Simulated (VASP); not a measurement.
Input of a VASP 6.6.1 run:

The input run.py:

```python
from ase.calculators.vasp import Vasp
from ase.eos import EquationOfState
from ase.io import Trajectory
from ase.spacegroup import crystal
from ase.units import GPa

atoms = crystal(
    ['Y', 'Si', 'Mg', 'Mg', 'Mg', 'Mg'],
    basis=[[0.5, 0.0, 0.177332], [0.5, 0.5, 0.160656], [0.0, 0.5, 0.320027], [0.0, 0.0, 0.338721], [0.0, 0.253067, 0.07706], [0.5, 0.750254, 0.42457]],
    spacegroup=38,
    setting=1,
    cellpar=[5.08297, 6.062741, 11.681772, 90.0, 90.0, 90.0],
    primitive_cell=True,
)
calc = Vasp(
    directory='calc',
    xc='lda',
    pp='LDA',
    setups='recommended',
    pp_version='54',
    prec='Accurate',
    encut=520,
    ediff=1e-06,
    ismear=-5,
    sigma=0.05,
    lreal=False,
    lasph=True,
    nelm=60,
    algo='Normal',
    isif=2,
    lwave=False,
    lcharg=False,
    kpts=[5, 5, 5],
    gamma=False,
)
atoms.calc = calc
cell = atoms.cell.copy()
volumes, energies = [], []
traj = Trajectory('eos.traj', 'w')
for x in [0.94, 0.96, 0.98, 1.0, 1.02, 1.04, 1.06]:
    atoms.set_cell(cell * x ** (1 / 3), scale_atoms=True)
    volumes.append(atoms.get_volume())
    energies.append(atoms.get_potential_energy())
    traj.write(atoms)
    print(f'{x:5.2f} {volumes[-1]:12.5f} {energies[-1]:14.6f}')

v0, e0, B = EquationOfState(volumes, energies, eos='murnaghan').fit()
print(f'V0 = {v0:.4f} A^3, E0 = {e0:.6f} eV, B = {B / GPa:.2f} GPa')
```

Potentials or basis: VASP PAW LDA potentials, release 54 (Y_sv, Mg, Si).

Launch:

```bash
$ python run.py
```

(1) Estimate the equilibrium volume.

(2) Predict the bulk modulus at fixed shape and positions.

Results:

(1) 20.98 Å³/atom (rough: see the caveat).

(2) 50 GPa (rough).

Caveat: the minimum lies near or beyond the end of the volumes run; the cell was scaled at fixed shape and fractional positions, which overstates the stiffness of a crystal with free parameters, most of all of layers and chains.

Cost: the LDA equation of state behind this (8 atoms in its input) took 7.4 min on one MPI rank of Intel Xeon 6975P-C (Granite Rapids). The host was shared, so the time is rough.
